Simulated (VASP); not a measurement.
# TiPd (P4/mmm) in VASP: a series of runs, part 2 of 2

VASP 6.6.1. Earlier steps stand in the parts before.

## (3) Single point, PBEsol (strain +0.025 along x and y, -0.025 along z)

File INCAR:

```
ALGO = Fast
EDIFF = 1E-7
ENCUT = 520
GGA = PS
ISIF = 2
ISMEAR = 0
LASPH = T
LCHARG = F
LREAL = F
LWAVE = F
NBANDS = 18
NELM = 100
PREC = Accurate
SIGMA = 0.15
```

File KPOINTS:

```
k-points
0
Gamma
  16 16 16
```

File POSCAR:

```
TiPd
1.0
    3.2595000000      0.0000000000      0.0000000000
    0.0000000000      3.2595000000      0.0000000000
    0.0000000000      0.0000000000      3.1005000000
Ti Pd
1 1
Direct
    0.5000000000      0.5000000000      0.5000000000
    0.0000000000      0.0000000000      0.0000000000
```

Potentials or basis: VASP PAW PBE potentials, release 64 (Ti_sv, Pd).

Command:

```
$ cat potpaw_PBE.64/Ti_sv/POTCAR potpaw_PBE.64/Pd/POTCAR > POTCAR
$ mpirun -np 1 vasp_std > vasp.out
```

OUTCAR:

```text
EDIFF = 1E-7
   ENCUT = 520
   GGA = PS
   ISIF = 2
   ISMEAR = 0
   LASPH = T
   LREAL = F
   NELM = 100
   PREC = Accurate

 ion  position               nearest neighbor table
   1  0.500  0.500  0.500-   2 2.78   2 2.78   2 2.78   2 2.78   2 2.78   2 2.78   2 2.78   2 2.78

   2  0.000  0.000  0.000-   1 2.78   1 2.78   1 2.78   1 2.78   1 2.78   1 2.78   1 2.78   1 2.78

  LATTYP: Found a simple tetragonal cell.
 ALAT       =     3.2595000000
 C/A-ratio  =     0.9512195122

  Lattice vectors:

 A1 = (   3.2595000000,   0.0000000000,   0.0000000000)
 A2 = (   0.0000000000,   3.2595000000,   0.0000000000)
 A3 = (   0.0000000000,   0.0000000000,   3.1005000000)

Analysis of symmetry for initial positions (statically):
=====================================================================
 Subroutine PRICEL returns:
 Original cell was already a primitive cell.

 Routine SETGRP: Setting up the symmetry group for a
 simple tetragonal supercell.

 Subroutine GETGRP returns: Found 16 space group operations
 (whereof 16 operations were pure point group operations)
 out of a pool of 16 trial point group operations.

The static configuration has the point symmetry D_4h.

Analysis of symmetry for dynamics (positions and initial velocities):
=====================================================================
 Subroutine PRICEL returns:
 Original cell was already a primitive cell.

 Routine SETGRP: Setting up the symmetry group for a
 simple tetragonal supercell.

 Subroutine GETGRP returns: Found 16 space group operations
 (whereof 16 operations were pure point group operations)
 out of a pool of 16 trial point group operations.

The dynamic configuration has the point symmetry D_4h.

 Subroutine INISYM returns: Found 16 space group operations
 (whereof 16 operations are pure point group operations),
 and found     1 'primitive' translations

----------------------------------------------------------------------------------------

                                     Primitive cell

  volume of cell :      32.9408

  direct lattice vectors                    reciprocal lattice vectors
     3.259500000  0.000000000  0.000000000     0.306795521  0.000000000  0.000000000
     0.000000000  3.259500000  0.000000000     0.000000000  0.306795521  0.000000000
     0.000000000  0.000000000  3.100500000     0.000000000  0.000000000  0.322528624

  length of vectors
     3.259500000  3.259500000  3.100500000     0.306795521  0.306795521  0.322528624

  position of ions in fractional coordinates (direct lattice)
     0.500000000  0.500000000  0.500000000
     0.000000000  0.000000000  0.000000000

  ion indices of the primitive-cell ions
   primitive index   ion index
                 1           1
                 2           2

----------------------------------------------------------------------------------------

 KPOINTS: k-points

Automatic generation of k-mesh.
 Grid dimensions read from file:
 generate k-points for:   16   16   16

 Generating k-lattice:

  Cartesian coordinates                     Fractional coordinates (reciprocal lattice)
     0.019174720  0.000000000  0.000000000     0.062500000  0.000000000  0.000000000
     0.000000000  0.019174720  0.000000000     0.000000000  0.062500000  0.000000000
     0.000000000  0.000000000  0.020158039     0.000000000  0.000000000  0.062500000

  Length of vectors
     0.019174720  0.019174720  0.020158039

  Shift w.r.t. Gamma in fractional coordinates (k-lattice)
     0.000000000  0.000000000  0.000000000

 Subroutine IBZKPT returns following result:
 ===========================================

 Found    405 irreducible k-points:

 Following reciprocal coordinates:
            Coordinates               Weight
  0.000000  0.000000  0.000000      1.000000
  0.062500  0.000000  0.000000      4.000000
  0.125000  0.000000  0.000000      4.000000
  0.187500  0.000000  0.000000      4.000000
  0.250000  0.000000  0.000000      4.000000
  0.312500  0.000000  0.000000      4.000000
[... 16 lines left out ...]
  0.437500  0.125000  0.000000      8.000000
  0.500000  0.125000  0.000000      4.000000
 [... further k-points ...]
   k-points           NKPTS =    405   k-points in BZ     NKDIM =    405   number of bands    NBANDS=     18
   number of dos      NEDOS =    301   number of ions     NIONS =      2
   total plane-waves  NPLWV =  13824
   dimension x,y,z NGX =    24 NGY =   24 NGZ =   24
   dimension x,y,z NGXF=    48 NGYF=   48 NGZF=   48
   ions per type =               1   1
   NGX,Y,Z   is equivalent  to a cutoff of  12.24, 12.24, 12.87 a.u.
   NGXF,Y,Z  is equivalent  to a cutoff of  24.48, 24.48, 25.74 a.u.
 SYSTEM =  unknown system
   PREC   = accura    normal or accurate (medium, high low for compatibility)
   ISTART =      0    job   : 0-new  1-cont  2-samecut
   ICHARG =      2    charge: 1-file 2-atom 10-const
   ISPIN  =      1    spin polarized calculation?
   LNONCOLLINEAR =      F non collinear calculations
   LSORBIT =      F    spin-orbit coupling
   LASPH  =      T    aspherical Exc in radial PAW
   ENCUT  =  520.0 eV  38.22 Ry    6.18 a.u.   6.06  6.06  5.76*2*pi/ulx,y,z
   NELM   =    100;   NELMIN=  2; NELMDL= -5     # of ELM steps
   EDIFF  = 0.1E-06   stopping-criterion for ELM
   LREAL  =      F    real-space projection
   EDIFFG = 0.1E-05   stopping-criterion for IOM
   NSW    =      0    number of steps for IOM
   IBRION =     -1    ionic relax: 0-MD 1-quasi-New 2-CG
   NFREE  =      0    steps in history (QN), initial steepest desc. (CG)
   ISIF   =      2    stress and relaxation
   ISYM   =      2    0-nonsym 1-usesym 2-fastsym
   POTIM  = 0.5000    time-step for ionic-motion
   TEBEG  =    0.0;   TEEND  =   0.0 temperature during run
   PSTRESS=    0.0 pullay stress
   NELECT =      22.0000    total number of electrons
   NUPDOWN=      -1.0000    fix difference up-down
   EMIN   =  10.00;   EMAX   =-10.00  energy-range for DOS
   EFERMI =   0.00;   METHOD = LEGACY
   ISMEAR =     0;   SIGMA  =   0.15  broadening in eV -4-tet -1-fermi 0-gaus
   EFERMI_NEDOS =   21; number of points for ismear=-14 and -15
   IALGO  =     68    algorithm
   IMIX   =      4    mixing-type and parameters
     AMIX     =   0.40;   BMIX     =  1.00
     AMIX_MAG =   1.60;   BMIX_MAG =  1.00
  volume/ion in A,a.u.               =      16.47       111.15
  Fermi-wavevector in a.u.,A,eV,Ry     =   1.430994  2.704187 27.861247  2.047744
  Thomas-Fermi vector in A             =   2.550779
   LORBIT       =      0    0 simple, 1 ext, 2 COOP (PROOUT), +10 PAW based schemes
   GGA     = PS    functional components
   LHFCALC =     F    Hartree Fock is set to
   AEXX    =    0.0000 exact exchange contribution
   IVDW    =     0    specifies the selected vdW correction
   LEPSILON=     F    determine dielectric tensor
   LRPA    =     F    only Hartree local field effects (RPA)
 non-spin polarized calculation
 RMM-DIIS sequential band-by-band and
 Gauss-broadening in eV      SIGMA  =   0.15
  energy-cutoff  :      520.00
  volume of cell :       32.94
 maximum number of plane-waves:       908
   NGX = 13   NGY = 13   NGZ = 11

 number of electron      22.0000010 magnetization

 Free energy of the ion-electron system (eV)
  ---------------------------------------------------
  ext. energy  EPLUGINS =         0.00000000
  ---------------------------------------------------
  free energy    TOTEN  =       -15.20413486 eV

  energy without entropy =      -15.16914563  energy(sigma->0) =      -15.18664025

 E-fermi :   9.1540     XC(G=0): -12.3131

 val. band max:        9.1534550609   @ k =   0.2500   0.0625   0.1250
 cond. band min:       9.1557303375   @ k =   0.2500   0.2500   0.4375
 fundamental gap:      0.0022752766
 Fermi energy:         9.1540327970

 k-point     1 :       0.0000    0.0000    0.0000
  band No.  band energies     occupation
      1     -48.1923      2.00000
      2     -24.4705      2.00000
      3     -24.4705      2.00000
      4     -24.3803      2.00000
      5       1.9664      2.00000
      6       4.2153      2.00000
[... 10 lines left out ...]
     17      16.4625      0.00000
     18      17.9513      0.00000
[... 463 lines left out ...]
 k-point    24 :       0.5000    0.1250    0.0000
  band No.  band energies     occupation
      1     -48.1801      2.00000
      2     -24.5931      2.00000
      3     -24.4806      2.00000
      4     -24.3720      2.00000
      5       4.4303      2.00000
      6       5.1191      2.00000
[... 10 lines left out ...]
     17      20.4357      0.00000
     18      21.2458      0.00000

 [... further k-points ...]

------------------------ aborting loop because EDIFF is reached ----------------------------------------

  FORCE on cell =-STRESS in cart. coord.  units (eV):
  Direction    XX          YY          ZZ          XY          YZ          ZX
  --------------------------------------------------------------------------------------
  -------------------------------------------------------------------------------------
  Total       -2.0045424     -2.0045424     -2.3239141      0.0000000      0.0000000     -0.0000000
  in kB      -97.4971957    -97.4971957   -113.0308355      0.0000000      0.0000000     -0.0000000
  external PRESSURE =    -102.6750756 kB  Pullay stress =       0.0000000 kB

 VOLUME and BASIS-vectors are now :
 -----------------------------------------------------------------------------
  energy-cutoff  :      520.00
  volume of cell :       32.94
      direct lattice vectors                 reciprocal lattice vectors
     3.259500000  0.000000000  0.000000000     0.306795521  0.000000000  0.000000000
     0.000000000  3.259500000  0.000000000     0.000000000  0.306795521  0.000000000
     0.000000000  0.000000000  3.100500000     0.000000000  0.000000000  0.322528624

 POSITION                                       TOTAL-FORCE (eV/Angst)
 -----------------------------------------------------------------------------------
      1.62975      1.62975      1.55025         0.000000      0.000000      0.000000
      0.00000      0.00000      0.00000         0.000000      0.000000      0.000000
 -----------------------------------------------------------------------------------
    total drift:                                0.000000      0.000000     -0.000000

  FREE ENERGIE OF THE ION-ELECTRON SYSTEM (eV)
  ---------------------------------------------------
  free  energy   TOTEN  =       -15.2041348564 eV

  energy  without entropy=      -15.1691456337  energy(sigma->0) =      -15.18664025
```

OSZICAR:

```text
N       E                     dE             d eps       ncg     rms          rms(c)
DAV:   1     0.192469349815E+03    0.19247E+03   -0.11228E+04 14580   0.138E+03
DAV:   2    -0.332107161768E+01   -0.19579E+03   -0.18992E+03 15312   0.365E+02
DAV:   3    -0.170274086790E+02   -0.13706E+02   -0.13548E+02 22392   0.884E+01
[... 27 lines left out ...]
RMM:  31    -0.152041343504E+02   -0.22250E-06   -0.22168E-06  9142   0.324E-03    0.600E-04
RMM:  32    -0.152041345541E+02   -0.20364E-06   -0.20981E-06  8770   0.292E-03    0.656E-04
RMM:  33    -0.152041346775E+02   -0.12347E-06   -0.12404E-06  8478   0.264E-03    0.705E-04
RMM:  34    -0.152041347899E+02   -0.11234E-06   -0.11707E-06  8359   0.240E-03    0.737E-04
RMM:  35    -0.152041348564E+02   -0.66583E-07   -0.71191E-07  8465   0.222E-03
   1 F= -.15204135E+02 E0= -.15186640E+02  d E =-.349892E-01
```

It took 2.2 min on 1 thread of Intel Xeon 6975P-C (Granite Rapids), shared host; peak memory 0.35 GiB.

What came out:

```yaml
Free_energy: -15.2041 eV
Pressure: -10.3 GPa
Band_gap_on_the_k_mesh: zero (bands 11 and 12 overlap by 2.06 eV)
```

Levels at points of the mesh, in eV from the Fermi level:
```tsv
k point	band 7	band 8	band 9	band 10	band 11	band 12	band 13	band 14	band 15	band 16
(0.00, 0.00, 0.00)	-4.91	-3.07	-2.82	-2.82	0.27	0.58	2.04	2.07	2.07	7.31
(0.50, 0.00, 0.00)	-3.50	-3.26	-3.05	-2.49	-0.84	-0.77	0.27	0.63	1.55	2.58
(0.50, 0.50, 0.00)	-3.59	-3.59	-1.98	-0.97	0.24	0.24	0.58	2.05	2.10	2.10
(0.00, 0.00, 0.50)	-3.32	-3.32	-3.25	-2.62	-0.71	-0.16	0.23	0.23	1.38	3.16
(0.50, 0.00, 0.50)	-3.94	-3.87	-1.86	-0.55	0.55	0.62	0.96	2.02	2.10	2.28
(0.50, 0.50, 0.50)	-4.13	-1.92	-1.74	-1.66	-1.66	-1.50	2.13	2.36	6.58	7.82
```

Caveat: the cell differs from its parent crystal (strain +0.025 along x and y, -0.025 along z); the cell stands under tension; the PAW data sets were made with another functional, which shifts forces and pressure a little.

## (4) Single point, PBEsol (strain +0.000 along x and y, +0.025 along z)

File INCAR:

```
ALGO = Fast ; EDIFF = 1E-6
ENCUT = 520 ; GGA = PS
ISIF = 2 ; ISMEAR = 0
LASPH = T ; LCHARG = F
LREAL = F ; LWAVE = F
NBANDS = 18 ; NELM = 60
PREC = Accurate ; SIGMA = 0.15
```

KPOINTS is that of step 3.

File POSCAR:

```
TiPd
1.0
    3.1800000000      0.0000000000      0.0000000000
    0.0000000000      3.1800000000      0.0000000000
    0.0000000000      0.0000000000      3.2595000000
Ti Pd
1 1
Direct
    0.5000000000      0.5000000000      0.5000000000
    0.0000000000      0.0000000000      0.0000000000
```

Command:

```
$ cat potpaw_PBE.64/Ti_sv/POTCAR potpaw_PBE.64/Pd/POTCAR > POTCAR
$ mpirun -np 1 vasp_std > vasp.out
```

Wall time 1.9 min (1 thread of Intel Xeon 6975P-C (Granite Rapids), shared host); peak memory 0.35 GiB.

It converged, with:

* Free energy: -15.1981 eV
* Pressure: -10.3 GPa
* Band gap on the k mesh: zero (bands 11 and 12 overlap by 2.16 eV)

Stress tensor (GPa, compression positive):
```
-10.47   0.00   0.00
  0.00 -10.47   0.00
  0.00   0.00  -9.82
```

Levels at points of the mesh, in eV from the Fermi level:
```tsv
k point	band 9	band 10	band 11	band 12	band 13	band 14
(0.00, 0.00, 0.00)	-2.95	-2.84	0.35	0.50	2.04	2.04
(0.50, 0.00, 0.00)	-3.19	-2.56	-0.78	-0.48	0.24	0.41
(0.50, 0.50, 0.00)	-1.82	-0.60	0.57	0.57	0.97	2.06
(0.00, 0.00, 0.50)	-3.16	-2.50	-0.84	-0.78	0.43	0.43
(0.50, 0.00, 0.50)	-1.91	-0.77	0.39	0.41	0.77	2.05
(0.50, 0.50, 0.50)	-1.79	-1.66	-1.59	-1.59	2.17	2.29
```

Caveat: the cell differs from its parent crystal (strain +0.000 along x and y, +0.025 along z); the cell stands under tension; the PAW data sets were made with another functional, which shifts forces and pressure a little.

## (5) The runs side by side

```tsv
cell	further INCAR settings	gap on the mesh (eV)	pressure (GPa)
a = 3.260, b = 3.260, c = 3.021 Å, 2 atoms	ALGO = Fast; EDIFF = 1e-06; NBANDS = 18	none	-7.1
a = 3.260, b = 3.260, c = 3.100 Å, 2 atoms	ALGO = Fast; EDIFF = 1e-07; NBANDS = 18	none	-10.3
a = 3.180, b = 3.180, c = 3.260 Å, 2 atoms	ALGO = Fast; EDIFF = 1e-06; NBANDS = 18	none	-10.3
```

Alike in all rows: task single point; level PBEsol; potentials or basis VASP PAW PBE potentials, release 64 (Ti_sv, Pd); no spin polarisation; k mesh 16 × 16 × 16; cutoff (eV) 520; smearing gaussian 0.15 eV.

Caveats: the cell stands under tension; the PAW data sets were made with another functional, which shifts forces and pressure a little.

Absolute energies hang on the potentials; compare differences alone.
